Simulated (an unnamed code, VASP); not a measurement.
# RbCl in two plane-wave programs, part 2 of 2

Wanted: the spread between two codes on one cell, functional and k mesh. The cell is the relaxed one of a volume series.

VASP 6.6.1 and the unnamed code.

So far. Step 2 (unnamed code: single point, PBEsol): The run ends at a pressure of -0.04 GPa.

## 7. The unnamed code: single point, PBEsol, volume scaled by 1.06

Level of this step: the unnamed code beside VASP: Kohn-Sham DFT, plane waves, PBEsol (unnamed code).

The same cell, functional, mesh and smearing now go to the unnamed code, which takes its cutoff from its data sets.

The cell is a member of a volume series, scaled by 1.06 from a relaxed one, so a pressure remains.

input.yaml reads:

```yaml
crystal:
  lattice:
    - [0.0, 3.33821238, 3.33821238]
    - [3.33821238, 0.0, 3.33821238]
    - [3.33821238, 3.33821238, 0.0]
  atoms:
    - { symbol: Rb, position: [0.0, 0.0, 0.0] }
    - { symbol: Cl, position: [0.5, 0.5, 0.5] }
hamiltonian:
  xc: pbesol
  pseudopotentials: { kind: paw }
kpoints:
  mp_grid: { grid: [9, 9, 9] }
scf:
  occupations: { method: gaussian, width: 0.05 }
  n_extra_bands: 4
output:
  forces: true
  stress: true
  eigenvalues: true
```

The run is started by

```sh
$ dft run input.yaml --threads 2 --pin off --max-ram 4608MiB --backend cpu --events-out ev --progress --plain --runs-dir out
```

Numbers of over 12 decimals in the logs are rounded to 6 here.

Log:

```text
[...]
Crystal: 2 atoms, lattice volume = 74.400 Å³
Basis set: ecut = 420 eV, 1459 PW (Γ), exchange–correlation on 64×64×64 points (8 copies of the dense FFT grid, shifted against one another)
Bands: 12, of which v1, the nominal top of the filled ones, is band 8 counted from 1 (7 counted from 0)
Symmetry: 48 space group operations
[...]
k-points: 35 of 729
[...]
P = ⅓ Tr σ = -0.8546 GPa (-8.546 kbar)
--- Band table (eV; the first three rows and the last of 35) ---
  k-point 0: bands = [... 4 lower, -7.3834, 0.6520, 0.6520, 0.6520, 5.3773, 8.5262, 8.5262, 8.5262]
  k-point 1: bands = [... 4 lower, -7.3813, 0.5325, 0.6135, 0.6135, 5.6576, 8.4199, 8.6744, 8.6744]
  k-point 2: bands = [... 4 lower, -7.3762, 0.2649, 0.5189, 0.5189, 6.3808, 8.2795, 9.1059, 9.1059]
  k-point 34: bands = [... 4 lower, -7.3786, 0.2200, 0.3849, 0.4313, 7.9129, 8.3745, 9.5452, 9.9911]
[key lines of the parts left out:]
SCF converged after 6 iterations
Free energy (F): -4281.669830 eV
Fermi energy:    3.014956 eV
```

It took 2 s on 2 threads of Arm Neoverse N1, shared host; peak memory 0.31 GiB; 3.6 s of CPU time.

The run ends at a pressure of -0.85 GPa.

## 8. Differences

The two programs side by side:

| quantity | unnamed code | VASP | difference |
| --- | --- | --- | --- |
| pressure (GPa) | -0.85 | -0.84 | -0.01 |
| gap on the k mesh (eV) | 4.725 | 4.722 | +0.003 |

A gap on the mesh is an upper bound, since the band edges may lie between its points.

## 9. What the set-up changes

Further runs change the set-up of one program: the unnamed code's method, potentials or start, or VASP's data sets, cutoff or form of LDA. The table gives the unnamed code less VASP for each quantity, since a change that brings one quantity closer may part another.

| run | pressure (GPa) | gap on the k mesh (eV) |
| --- | --- | --- |
| as above | -0.014 | 0.0030 |
| unnamed code's all-electron LAPW method | -0.015 | 0.0035 |

The further unnamed-code run took 7.5 s on 2 threads of Arm Neoverse N1, shared host.

## 10. VASP: single point, PBEsol, volume scaled by 1.08

With cell and atoms fixed, the geometry can't cause a difference; cores, projectors, grids and the points listed under the comparison can. The cell compared in this pair holds 75.80 Å³, against 74.40 Å³ for the pair before.

The input asks for a relaxation, which ended at its first step since no free force or stress exceeded the threshold; so it serves as a single point.

INCAR reads:

```
SYSTEM = RbCl
PREC = Accurate
ENCUT = 400
EDIFF = 1E-08
NELM = 100
ISMEAR = 0
SIGMA = 0.05
LREAL = .FALSE.
ALGO = Normal
GGA = PS
NBANDS = 14
LORBIT = 11
LWAVE = .FALSE.
LCHARG = .FALSE.
KPAR = 12
IBRION = 2
NSW = 30
ISIF = 4
EDIFFG = -0.002
```

POSCAR reads:

```
RbCl
1.0
    0.0000000000      3.3590767497      3.3590767497
    3.3590767497      0.0000000000      3.3590767497
    3.3590767497      3.3590767497      0.0000000000
Rb Cl
1 1
Direct
    0.0000000000      0.0000000000      0.0000000000
    0.5000000000      0.5000000000      0.5000000000
```

KPOINTS reads:

```
Automatic mesh
0
Gamma
9 9 9
0 0 0
```

The projector-augmented-wave data sets are Rb_sv and Cl (PBE family, release 64).

The run is started by

```sh
$ mpirun -np 12 vasp_std
```

Log:

```text
[... set-up lines as in an earlier step ...]
 entering main loop
       N       E                     dE             d eps       ncg     rms          rms(c)
DAV:   1     0.769382796638E+02    0.76938E+02   -0.58373E+03   980   0.799E+02
DAV:   2    -0.177907472225E+01   -0.78717E+02   -0.70665E+02  1454   0.164E+02
DAV:   3    -0.707893516162E+01   -0.52999E+01   -0.52723E+01  1276   0.440E+01
DAV:   4    -0.720212527272E+01   -0.12319E+00   -0.12316E+00  1386   0.689E+00
[...]
DAV:  14    -0.687632263865E+01   -0.75549E-07   -0.15888E-07  1040   0.243E-03    0.271E-04
DAV:  15    -0.687632261127E+01    0.27381E-07   -0.88296E-09   970   0.604E-04    0.119E-04
DAV:  16    -0.687632261874E+01   -0.74785E-08   -0.20877E-09   838   0.304E-04
   1 F= -.68763226E+01 E0= -.68763226E+01  d E =-.687632E+01
[...]
reached required accuracy - stopping structural energy minimisation
```

Parts of OUTCAR (step 10):

```text
  Total       -0.4991281     -0.4991281     -0.4991281      0.0000000     -0.0000000      0.0000000
  in kB      -10.5495235    -10.5495235    -10.5495235      0.0000000     -0.0000000      0.0000000
  external PRESSURE =     -10.5495235 kB  Pullay stress =       0.0000000 kB

 POSITION                                       TOTAL-FORCE (eV/Angst)
 -----------------------------------------------------------------------------------
      0.00000      0.00000      0.00000        -0.000000     -0.000000      0.000000
      3.35908      3.35908      3.35908         0.000000      0.000000     -0.000000
 -----------------------------------------------------------------------------------
    total drift:                                0.000000     -0.000000     -0.000000

  FREE ENERGIE OF THE ION-ELECTRON SYSTEM (eV)
  ---------------------------------------------------
  free  energy   TOTEN  =        -6.8763226187 eV

  energy  without entropy=       -6.8763226187  energy(sigma->0) =       -6.87632262

[... 2 parts as in an earlier step ...]

[... 2 further parts left out ...]
[key lines of the parts left out:]
E-fermi :  -1.9256
```

## 11. The unnamed code: single point, PBEsol, volume scaled by 1.08

The same cell, functional, mesh and smearing now go to the unnamed code, which takes its cutoff from its data sets.

The cell is a member of a volume series, scaled by 1.08 from a relaxed one, so a pressure remains.

input.yaml, the sections that differ from step 7:

```yaml
crystal:
  lattice:
    - [0.0, 3.35907675, 3.35907675]
    - [3.35907675, 0.0, 3.35907675]
    - [3.35907675, 3.35907675, 0.0]
  atoms:
    - { symbol: Rb, position: [0.0, 0.0, 0.0] }
    - { symbol: Cl, position: [0.5, 0.5, 0.5] }
# hamiltonian, kpoints, scf, output: as in step 7
```

The run is started by

```sh
$ dft run input.yaml --threads 2 --pin off --max-ram 4608MiB --backend cpu --events-out ev --progress --plain --runs-dir out
```

Log:

```text
[...]
Crystal: 2 atoms, lattice volume = 75.804 Å³
Basis set: ecut = 420 eV, 1459 PW (Γ), exchange–correlation on 64×64×64 points (8 copies of the dense FFT grid, shifted against one another)
Bands: 12, of which v1, the nominal top of the filled ones, is band 8 counted from 1 (7 counted from 0)
Symmetry: 48 space group operations
[...]
k-points: 35 of 729
[...]
P = ⅓ Tr σ = -1.0664 GPa (-10.664 kbar)
--- Band table (eV; the first three rows and the last of 35) ---
  k-point 0: bands = [... 4 lower, -7.5440, 0.5385, 0.5385, 0.5385, 5.2131, 8.4006, 8.4006, 8.4006]
  k-point 1: bands = [... 4 lower, -7.5424, 0.4231, 0.5019, 0.5019, 5.4877, 8.2939, 8.5461, 8.5461]
  k-point 2: bands = [... 4 lower, -7.5382, 0.1644, 0.4119, 0.4119, 6.1985, 8.1490, 8.9691, 8.9691]
  k-point 34: bands = [... 4 lower, -7.5406, 0.1212, 0.2754, 0.3189, 7.7813, 8.2205, 9.3517, 9.7895]
[key lines of the parts left out:]
SCF converged after 6 iterations
Free energy (F): -4281.661395 eV
Fermi energy:    2.876128 eV
```

Elapsed: 2.1 s, on 2 threads; peak memory 0.31 GiB.

The run ends at a pressure of -1.07 GPa.

## 12. Side by side

Both answers:

| quantity | unnamed code | VASP | difference |
| --- | --- | --- | --- |
| pressure (GPa) | -1.07 | -1.05 | -0.01 |
| gap on the k mesh (eV) | 4.675 | 4.672 | +0.003 |

A gap on the mesh is an upper bound, since the band edges may lie between its points.

## 13. Summary of results

```yaml
difference_in_gap_on_the_k_mesh_single_point_pbesol: 0.0039 eV
difference_in_gap_on_the_k_mesh_single_point_pbesol_volume_scaled_by_1p06: 0.0030 eV
difference_in_gap_on_the_k_mesh_single_point_pbesol_volume_scaled_by_1p08: 0.0029 eV
```

The difference in gap on the k mesh is 0.0039 eV (single point, PBEsol), within the 0.08 eV picked in this series as the mark of a large difference. For single point, PBEsol, no further run moves any of the tabulated differences by more than a quarter of its size. For single point, PBEsol, volume scaled by 1.06, no further run moves any of the tabulated differences by more than a quarter of its size. How closely two codes agree says nothing of how well the functional describes the real material.

[Lines on the potential files, build, host, timing and source positions are cut from VASP's logs without a mark.]

[Logs are printed without paths, hosts, clocks, repeated set-up lines and the standing remarks that a program may print on its own settings, such as how far it seeks lower states.]

[Hosts, paths, dates, database ids (printed as entryN), source tags and the programs' standing remarks are cut or masked in the printed files.]
